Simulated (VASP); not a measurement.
# LaCu2: cell size against the level of theory, part 2 of 3

Aim: relax LaCu2 at several levels and hold each cell against experiment. LASPH is on for some levels and off for others; the table marks which. The start is a cell from a database of measured crystal structures.

VASP 6.6.1, plane waves and PAW; the level of theory is named at each step.

Still holding for the runs below: This run has no spin polarisation. Its electron count is odd, so without a moment it is a metal by construction. The k-mesh is coarse for a metal.

So far. Step 2 (Relaxation with PBEsol): It ends with forces that vanish by symmetry and a pressure of 0.01 GPa. The volume lies -4.6 % from that of the database's start, which holds the thermal and zero-point expansion of its experiment. The conventional cell has a = 4.282 and c = 3.753 Å.

### Step 3. Relaxation with LDA

This step: LDA; plane waves and PAW (La, Cu) (VASP 6.6.1).

LDA, the lowest rung, knows the local density alone.

INCAR reads:

```
SYSTEM = LaCu2
PREC = Accurate
ENCUT = 520
EDIFF = 1E-06
NELM = 100
ISMEAR = -1
SIGMA = 0.05
LREAL = .FALSE.
ALGO = Normal
GGA = CA
NBANDS = 22
LORBIT = 11
LWAVE = .FALSE.
LCHARG = .FALSE.
KPAR = 2
IBRION = 2
NSW = 60
ISIF = 3
EDIFFG = -0.01
```

POSCAR reads:

```
LaCu2
1.0
    4.3450000000      0.0000000000      0.0000000000
   -2.1725000000      3.7628803794      0.0000000000
    0.0000000000      0.0000000000      3.8190000000
La Cu
1 2
Direct
    0.0000000000      0.0000000000      0.0000000000
    0.3333333333      0.6666666667      0.5000000000
    0.6666666667      0.3333333333      0.5000000000
```

KPOINTS reads:

```
Automatic mesh
0
Gamma
6 6 6
0 0 0
```

Potentials, in the order of the species: La and Cu (PBE family, release 64).

Command:

```sh
> mpirun -np 2 vasp_std
```

Log:

```text
[banner, memory and clock lines left out]
running    2 mpi-ranks, on    1 nodes
 distrk:  each k-point on    1 cores,    2 groups
 distr:  one band on    1 cores,    1 groups

 POSCAR found type information on POSCAR LaCu
 POSCAR found :  2 types and       3 ions
 [... a notice as in an earlier step ...]

 LDA part: xc-table for (Slater(with rela. corr.)+CA(PZ))
 , standard interpolation
 POSCAR, INCAR and KPOINTS ok, starting setup
 FFT: planning ... GRIDC
 FFT: planning ... GRID_SOFT
 FFT: planning ... GRID
 WAVECAR not read
 entering main loop
       N       E                     dE             d eps       ncg     rms          rms(c)
DAV:   1     0.255629564205E+03    0.25563E+03   -0.12827E+04  1240   0.238E+03
DAV:   2     0.146754469372E+02   -0.24095E+03   -0.22400E+03  1504   0.342E+02
DAV:   3    -0.161259652131E+02   -0.30801E+02   -0.28747E+02  1796   0.167E+02
DAV:   4    -0.195427219098E+02   -0.34168E+01   -0.31417E+01  2384   0.451E+01
DAV:   5    -0.197991868092E+02   -0.25646E+00   -0.23666E+00  2078   0.121E+01    0.235E+01
DAV:   6    -0.271488617619E+02   -0.73497E+01   -0.23422E+02  1636   0.320E+02    0.204E+01
DAV:   7    -0.169956876343E+02    0.10153E+02   -0.62145E+01  1604   0.122E+02    0.696E+00
DAV:   8    -0.165213475172E+02    0.47434E+00   -0.43705E+00  1962   0.226E+01    0.561E+00
DAV:   9    -0.154040415344E+02    0.11173E+01   -0.39828E+00  1940   0.325E+01    0.737E-01
DAV:  10    -0.155426118719E+02   -0.13857E+00   -0.16177E+00  2348   0.122E+01    0.208E+00
DAV:  11    -0.154816216885E+02    0.60990E-01   -0.17983E-01  2160   0.602E+00    0.119E+00
DAV:  12    -0.154756779331E+02    0.59438E-02   -0.17759E-02  2098   0.114E+00    0.996E-01
DAV:  13    -0.154570824049E+02    0.18596E-01   -0.84213E-02  2124   0.492E+00    0.496E-02
DAV:  14    -0.154590156165E+02   -0.19332E-02   -0.18156E-02  2292   0.129E+00    0.237E-01
DAV:  15    -0.154581166647E+02    0.89895E-03   -0.27213E-03  2230   0.686E-01    0.894E-02
DAV:  16    -0.154579513197E+02    0.16534E-03   -0.16530E-03  2386   0.553E-01    0.370E-02
DAV:  17    -0.154579530604E+02   -0.17407E-05   -0.18584E-04  2138   0.179E-01    0.832E-03
DAV:  18    -0.154579538166E+02   -0.75614E-06   -0.91356E-06  1882   0.286E-02
   1 F= -.15457954E+02 E0= -.15450698E+02  d E =-.154580E+02
 curvature:   0.00 expect dE= 0.000E+00 dE for cont linesearch  0.000E+00
 trial: gam= 0.00000 g(F)=  0.248E-45 g(S)=  0.232E+00 ort = 0.000E+00 (trialstep = 0.100E+01)
 search vector abs. value=  0.232E+00
 bond charge predicted
       N       E                     dE             d eps       ncg     rms          rms(c)
DAV:   1    -0.241782734945E+02   -0.87203E+01   -0.11767E+02  1430   0.183E+02    0.318E+01
DAV:   2    -0.332049718266E+02   -0.90267E+01   -0.22556E+02  1472   0.382E+02    0.220E+01
DAV:   3    -0.174540127125E+02    0.15751E+02   -0.58528E+01  1502   0.150E+02    0.777E+00
DAV:   4    -0.181514960244E+02   -0.69748E+00   -0.45003E+00  1906   0.210E+01    0.829E+00
DAV:   5    -0.197987460223E+02   -0.16472E+01   -0.10407E+00  2144   0.131E+01    0.991E+00
DAV:   6    -0.153339572335E+02    0.44648E+01   -0.17896E+01  2132   0.623E+01    0.364E+00
DAV:   7    -0.155953339496E+02   -0.26138E+00   -0.43793E+00  1984   0.219E+01    0.235E+00
DAV:   8    -0.155586995892E+02    0.36634E-01   -0.72112E-01  1948   0.110E+01    0.132E+00
DAV:   9    -0.155400538935E+02    0.18646E-01   -0.16892E-01  1808   0.805E+00    0.618E-01
DAV:  10    -0.155467218593E+02   -0.66680E-02   -0.39766E-02  2060   0.178E+00    0.641E-01
DAV:  11    -0.155451017221E+02    0.16201E-02   -0.87656E-03  1870   0.118E+00    0.319E-01
DAV:  12    -0.155441429801E+02    0.95874E-03   -0.44936E-03  2222   0.666E-01    0.214E-01
DAV:  13    -0.155442414959E+02   -0.98516E-04   -0.88402E-04  2154   0.324E-01    0.221E-01
DAV:  14    -0.155433273978E+02    0.91410E-03   -0.17325E-03  1908   0.755E-01    0.848E-02
DAV:  15    -0.155432148586E+02    0.11254E-03   -0.91859E-04  2290   0.387E-01    0.953E-03
DAV:  16    -0.155432228731E+02   -0.80146E-05   -0.75758E-05  1730   0.574E-02    0.123E-02
DAV:  17    -0.155432228398E+02    0.33351E-07   -0.10099E-05  2056   0.338E-02    0.830E-03
DAV:  18    -0.155432235183E+02   -0.67851E-06   -0.18898E-05  1618   0.814E-02    0.102E-02
DAV:  19    -0.155432215991E+02    0.19191E-05   -0.70982E-06  1700   0.619E-02    0.236E-03
DAV:  20    -0.155432215580E+02    0.41088E-07   -0.75690E-07   936   0.143E-02
   2 F= -.15543222E+02 E0= -.15535929E+02  d E =-.852677E-01
[...]
3 F= -.15555053E+02 E0= -.15547821E+02  d E =-.970996E-01
[...]
4 F= -.15555085E+02 E0= -.15547854E+02  d E =-.971311E-01
[...]
5 F= -.15555255E+02 E0= -.15547993E+02  d E =-.170122E-03
 trial-energy change:   -0.000170  1 .order   -0.000175   -0.000235   -0.000115
 step:   1.8694(harm=  1.8694)  dis= 0.00000  next Energy=   -15.555316 (dE=-0.231E-03)
 bond charge predicted
       N       E                     dE             d eps       ncg     rms          rms(c)
DAV:   1    -0.155561524961E+02   -0.89715E-03   -0.27930E-02  1912   0.274E+00    0.203E-01
DAV:   2    -0.155557610161E+02    0.39148E-03   -0.49056E-03  1580   0.148E+00    0.142E-01
DAV:   3    -0.155554443370E+02    0.31668E-03   -0.17898E-03  1640   0.100E+00    0.728E-02
DAV:   4    -0.155553438565E+02    0.10048E-03   -0.32608E-04  2146   0.253E-01    0.185E-02
DAV:   5    -0.155553402057E+02    0.36507E-05   -0.28127E-05  1890   0.838E-02    0.914E-03
DAV:   6    -0.155553397448E+02    0.46094E-06   -0.12464E-05  2176   0.450E-02    0.283E-03
DAV:   7    -0.155553394881E+02    0.25670E-06   -0.80509E-07  1040   0.149E-02
   6 F= -.15555339E+02 E0= -.15548041E+02  d E =-.254567E-03
 curvature:  -0.91 expect dE=-0.157E-04 dE for cont linesearch -0.495E-05
 trial: gam= 0.03875 g(F)=  0.394E-46 g(S)=  0.173E-04 ort = 0.362E-04 (trialstep = 0.113E+01)
 search vector abs. value=  0.205E-04
 reached required accuracy - stopping structural energy minimisation
```

It took 2.1 min on 2 MPI ranks of Intel Xeon Platinum 8488C (Sapphire Rapids), shared host; peak memory 0.38 GiB.

OUTCAR, selected parts (step 3):

```text
The static configuration has the point symmetry D_6h.

 Found     28 irreducible k-points:

   NELECT =      33.0000    total number of electrons

 E-fermi :   7.9404

 k-point     1 :       0.0000    0.0000    0.0000
  band No.  band energies     occupation
    ...
     11       4.7541      2.00000
     12       4.7541      2.00000
     13       4.9852      2.00000
     14       5.1444      2.00000
     15       5.1444      2.00000
     16       8.1668      0.02139
     17       8.1668      0.02139
     18       8.5132      0.00002
     19       9.7873      0.00000
     20       9.9585      0.00000
    ...

 k-point     2 :       0.1667    0.0000    0.0000
  band No.  band energies     occupation
    ...
     12       4.8914      2.00000
     13       5.0364      2.00000
     14       5.1990      2.00000
     15       5.2134      2.00000
     16       7.6038      1.99762
     17       8.4426      0.00009
     18       8.6110      0.00000
     19       9.8513      0.00000
     20      10.0763      0.00000
     21      10.1940      0.00000
    ...

  Total        0.0229589      0.0229589     -0.0049027      0.0000000      0.0000000      0.0000000
  in kB        0.6386496      0.6386496     -0.1363790      0.0000000      0.0000000      0.0000000
  external PRESSURE =       0.3803067 kB  Pullay stress =       0.0000000 kB

  energy-cutoff  :      520.00
  volume of cell :       57.60
      direct lattice vectors                 reciprocal lattice vectors
     4.225946496 -0.000000000 -0.000000000     0.236633379  0.136620345  0.000000000
    -2.112973248  3.659777020  0.000000000     0.000000000  0.273240690  0.000000000
     0.000000000 -0.000000000  3.724095163     0.000000000 -0.000000000  0.268521602

 POSITION                                       TOTAL-FORCE (eV/Angst)
 -----------------------------------------------------------------------------------
      0.00000     -0.00000      0.00000         0.000000      0.000000      0.000000
     -0.00000      2.43985      1.86205        -0.000000     -0.000000     -0.000000
      2.11297      1.21993      1.86205         0.000000      0.000000      0.000000
 -----------------------------------------------------------------------------------
    total drift:                               -0.000000      0.000000      0.000000

  FREE ENERGIE OF THE ION-ELECTRON SYSTEM (eV)
  ---------------------------------------------------
  free  energy   TOTEN  =       -15.5553394881 eV

  energy  without entropy=      -15.5407424562  energy(sigma->0) =      -15.54804097

 total charge
# of ion       s       p       d       f       tot
--------------------------------------------------
    1        2.080   5.583   0.791   0.138   8.593
    2        0.586   0.322   9.151   0.000  10.059
    3        0.586   0.322   9.151   0.000  10.059
--------------------------------------------------
tot          3.252   6.227  19.093   0.138  28.711

[... 8 parts as in an earlier step ...]

[... 5 further parts left out ...]
```

The PAW data sets were made with PBE, though LDA sets exist; this is a small mismatch.

Relaxation path:

```
step  energy less that of the first step (eV)  largest force (eV/Å)  pressure (GPa)  volume (Å³)
   1                                   0.0000                0.0000           -5.59        62.44
   2                                  -0.0853                0.0000            2.47        56.11
   3                                  -0.0971                0.0000            0.12        57.55
   4                                  -0.0971                0.0000           -0.15        57.66
   5                                  -0.0973                0.0000            0.03        57.63
   6                                  -0.0974                0.0000            0.04        57.60
```

```
conventional cell, symmetrised  before  after  change
                         a (Å)   4.345  4.226  -2.7 %
                         b (Å)   4.345  4.226  -2.7 %
                         c (Å)   3.819  3.724  -2.5 %
              volume (Å³/atom)   20.81  19.20  -7.8 %
```

The relaxed structure:

```xyz
3
Lattice="4.2259 0.0000 0.0000 -2.1130 3.6598 0.0000 0.0000 0.0000 3.7241" Properties=species:S:1:pos:R:3 pbc="T T T"
La    0.0000    0.0000    0.0000
Cu    0.0000    2.4399    1.8620
Cu    2.1130    1.2199    1.8620
```

This step gave:

| Property | Result |
| --- | --- |
| free energy (TOTEN) | -15.56 eV |
| energy at zero smearing | -15.55 eV |
| Fermi energy | 7.940 eV |
| pressure | 0.03803 GPa |
| SCF cycles over all ionic steps | 70 |

It ends at 19.20 Å³/atom, -7.8 % from the start, with 0.04 GPa left. The conventional cell has a = 4.226 and c = 3.724 Å.

### Step 4. Relaxation with PBE

This step: PBE; plane waves and PAW (La, Cu) (VASP 6.6.1).

PBE, the usual starting point, adds the gradient of the density.

INCAR, as its differences from that of step 3:

```diff
@@ -9,3 +9,3 @@
 ALGO = Normal
-GGA = CA
+GGA = PE
 NBANDS = 22
```

POSCAR is that of step 3.

KPOINTS is that of step 3.

Command:

```sh
> mpirun -np 2 vasp_std
```

Log:

```text
[banner, memory and clock lines left out]
running    2 mpi-ranks, on    1 nodes
[...]
LDA part: xc-table for (Slater+PW92), standard interpolation
 POSCAR, INCAR and KPOINTS ok, starting setup
[...]
entering main loop
       N       E                     dE             d eps       ncg     rms          rms(c)
DAV:   1     0.260135662012E+03    0.26014E+03   -0.12863E+04  1232   0.238E+03
DAV:   2     0.173463374929E+02   -0.24279E+03   -0.22576E+03  1512   0.343E+02
DAV:   3    -0.129786228217E+02   -0.30325E+02   -0.28285E+02  1774   0.166E+02
DAV:   4    -0.164439519243E+02   -0.34653E+01   -0.31927E+01  2416   0.457E+01
[...]
DAV:  16    -0.130392718886E+02    0.96686E-05   -0.11900E-04  2306   0.165E-01    0.981E-03
DAV:  17    -0.130392719915E+02   -0.10290E-06   -0.22057E-05  2092   0.670E-02    0.284E-03
DAV:  18    -0.130392716506E+02    0.34088E-06   -0.60058E-07  1116   0.146E-02
   1 F= -.13039272E+02 E0= -.13032038E+02  d E =-.130393E+02
[...]
2 F= -.13040190E+02 E0= -.13032959E+02  d E =-.918715E-03
 trial-energy change:   -0.000919  1 .order   -0.000707   -0.003068    0.001654
 step:   0.7056(harm=  0.6497)  dis= 0.00000  next Energy=   -13.040429 (dE=-0.116E-02)
[...]
N       E                     dE             d eps       ncg     rms          rms(c)
DAV:   1    -0.130477804374E+02   -0.75901E-02   -0.13253E-01  1496   0.655E+00    0.715E-01
DAV:   2    -0.130466740339E+02    0.11064E-02   -0.11080E-01  1648   0.712E+00    0.501E-01
DAV:   3    -0.130404595546E+02    0.62145E-02   -0.30691E-02  1648   0.394E+00    0.106E-01
DAV:   4    -0.130405807066E+02   -0.12115E-03   -0.53415E-03  1992   0.727E-01    0.992E-02
DAV:   5    -0.130403785316E+02    0.20217E-03   -0.64821E-04  2026   0.401E-01    0.458E-02
DAV:   6    -0.130403460828E+02    0.32449E-04   -0.22529E-04  2336   0.164E-01    0.120E-02
DAV:   7    -0.130403475882E+02   -0.15054E-05   -0.25577E-05  2208   0.727E-02    0.747E-03
DAV:   8    -0.130403465399E+02    0.10482E-05   -0.31824E-06  1466   0.276E-02    0.323E-03
DAV:   9    -0.130403459095E+02    0.63044E-06   -0.27085E-06  1306   0.145E-02
   3 F= -.13040346E+02 E0= -.13033114E+02  d E =-.107426E-02
[...]
reached required accuracy - stopping structural energy minimisation
```

Wall time 68 s (2 MPI ranks); peak memory 0.4 GiB; 2.2 min of CPU time.

From OUTCAR (step 4):

```text
  Total        0.0070080      0.0070080      0.0106506      0.0000000     -0.0000000      0.0000000
  in kB        0.1782993      0.1782993      0.2709774      0.0000000     -0.0000000      0.0000000
  external PRESSURE =       0.2091920 kB  Pullay stress =       0.0000000 kB

 POSITION                                       TOTAL-FORCE (eV/Angst)
 -----------------------------------------------------------------------------------
      0.00000      0.00000      0.00000        -0.000000      0.000000     -0.000000
     -0.00000      2.51635      1.91394         0.000000     -0.000000     -0.000000
      2.17923      1.25818      1.91394         0.000000      0.000000      0.000000
 -----------------------------------------------------------------------------------
    total drift:                                0.000000      0.000000     -0.000000

  FREE ENERGIE OF THE ION-ELECTRON SYSTEM (eV)
  ---------------------------------------------------
  free  energy   TOTEN  =       -13.0403459095 eV

  energy  without entropy=      -13.0258814321  energy(sigma->0) =      -13.03311367

[... 2 parts as in an earlier step ...]

[... 2 further parts left out ...]
[key lines of the parts left out:]
E-fermi :   7.3393
```

Relaxation path:

```
step  energy less that of the first step (eV)  largest force (eV/Å)  pressure (GPa)  volume (Å³)
   1                                   0.0000                0.0000            0.64        62.44
   2                                  -0.0009                0.0000           -0.34        63.20
   3                                  -0.0011                0.0000            0.02        62.97
```

```
conventional cell, symmetrised  before  after  change
                         a (Å)   4.345  4.358  +0.3 %
                         b (Å)   4.345  4.358  +0.3 %
                         c (Å)   3.819  3.828  +0.2 %
              volume (Å³/atom)   20.81  20.99  +0.9 %
```

The relaxed structure:

```xyz
3
Lattice="4.3585 0.0000 0.0000 -2.1792 3.7745 0.0000 0.0000 0.0000 3.8279" Properties=species:S:1:pos:R:3 pbc="T T T"
La    0.0000    0.0000    0.0000
Cu    0.0000    2.5164    1.9139
Cu    2.1792    1.2582    1.9139
```

It ends at 20.99 Å³/atom, +0.9 % from the start, with 0.02 GPa left. The conventional cell has a = 4.358 and c = 3.828 Å.

### Step 5. Relaxation with r2SCAN

This step: r2SCAN; plane waves and PAW (La, Cu) (VASP 6.6.1).

r2SCAN adds the kinetic-energy density, costs more than a GGA and is run with LASPH.

INCAR, as its differences from that of step 4:

```diff
@@ -9,3 +9,4 @@
 ALGO = Normal
-GGA = PE
+METAGGA = R2SCAN
+LASPH = .TRUE.
 NBANDS = 22
```

POSCAR is that of step 4.

KPOINTS is that of step 4.

Command:

```sh
> mpirun -np 2 vasp_std
```

Log:

```text
[banner, memory and clock lines left out]
running    2 mpi-ranks, on    1 nodes
[...]
[... a notice as in an earlier step ...]

 LDA part: xc-table for (None), standard interpolation
 POSCAR, INCAR and KPOINTS ok, starting setup
[...]
entering main loop
       N       E                     dE             d eps       ncg     rms          rms(c)
DAV:   1     0.230546479120E+03    0.23055E+03   -0.13285E+04  1232   0.245E+03
DAV:   2    -0.254514993960E+02   -0.25600E+03   -0.23917E+03  1528   0.353E+02
DAV:   3    -0.581360175026E+02   -0.32685E+02   -0.30755E+02  1822   0.172E+02
DAV:   4    -0.621362672948E+02   -0.40002E+01   -0.37066E+01  2344   0.480E+01
[...]
DAV:  17    -0.520230152909E+02    0.84411E-05   -0.33349E-05  1624   0.115E-01    0.280E-03
DAV:  18    -0.520230165903E+02   -0.12994E-05   -0.35820E-06  1574   0.356E-02    0.407E-03
DAV:  19    -0.520230162507E+02    0.33956E-06   -0.22611E-06  1284   0.288E-02
   1 F= -.52023016E+02 E0= -.52015602E+02  d E =-.520230E+02
[... from here on, the cycles between the ionic steps are left out ...]
   2 F= -.52025017E+02 E0= -.52017697E+02  d E =-.200089E-02
   3 F= -.52025248E+02 E0= -.52017905E+02  d E =-.223181E-02
   4 F= -.52025401E+02 E0= -.52018097E+02  d E =-.153280E-03
   5 F= -.52025444E+02 E0= -.52018157E+02  d E =-.196039E-03
   6 F= -.52025475E+02 E0= -.52018219E+02  d E =-.226453E-03
   7 F= -.52025474E+02 E0= -.52018212E+02  d E =-.225533E-03
[...]
reached required accuracy - stopping structural energy minimisation
```

Elapsed: 5.4 min, on 2 MPI ranks; peak memory 0.42 GiB; 11 min of CPU time.

From OUTCAR (step 5):

```text
  Total       -0.0237900     -0.0237900     -0.0163580      0.0000000     -0.0000000      0.0000000
  in kB       -0.6167607     -0.6167607     -0.4240838      0.0000000     -0.0000000      0.0000000
  external PRESSURE =      -0.5525350 kB  Pullay stress =       0.0000000 kB

 POSITION                                       TOTAL-FORCE (eV/Angst)
 -----------------------------------------------------------------------------------
      0.00000      0.00000     -0.00000         0.000000     -0.000000      0.000000
     -0.00000      2.49315      1.91342         0.000000      0.000000      0.000000
      2.15913      1.24657      1.91342        -0.000000      0.000000     -0.000000
 -----------------------------------------------------------------------------------
    total drift:                               -0.000000     -0.000000     -0.000000

  FREE ENERGIE OF THE ION-ELECTRON SYSTEM (eV)
  ---------------------------------------------------
  free  energy   TOTEN  =       -52.0254735895 eV

  energy  without entropy=      -52.0109502170  energy(sigma->0) =      -52.01821190

[... 2 parts as in an earlier step ...]

[... 2 further parts left out ...]
[key lines of the parts left out:]
E-fermi :   7.5541
```

(Continued in part 3 of 3.)

[Lines on the potential files, build, host, timing and source positions are cut from VASP's logs without a mark.]

[Logs are printed without paths, hosts, clocks, repeated set-up lines and the standing remarks that a program may print on its own settings, such as how far it seeks lower states.]

[Hosts, paths, dates, database ids (printed as entryN), source tags and the programs' standing remarks are cut or masked in the printed files.]

[A measured line is paired with the nearest computed mode of its activity, which favours agreement.]

[In band tables of VASP the shares of atoms and orbitals are scaled to a sum of 1 inside the atoms' spheres.]
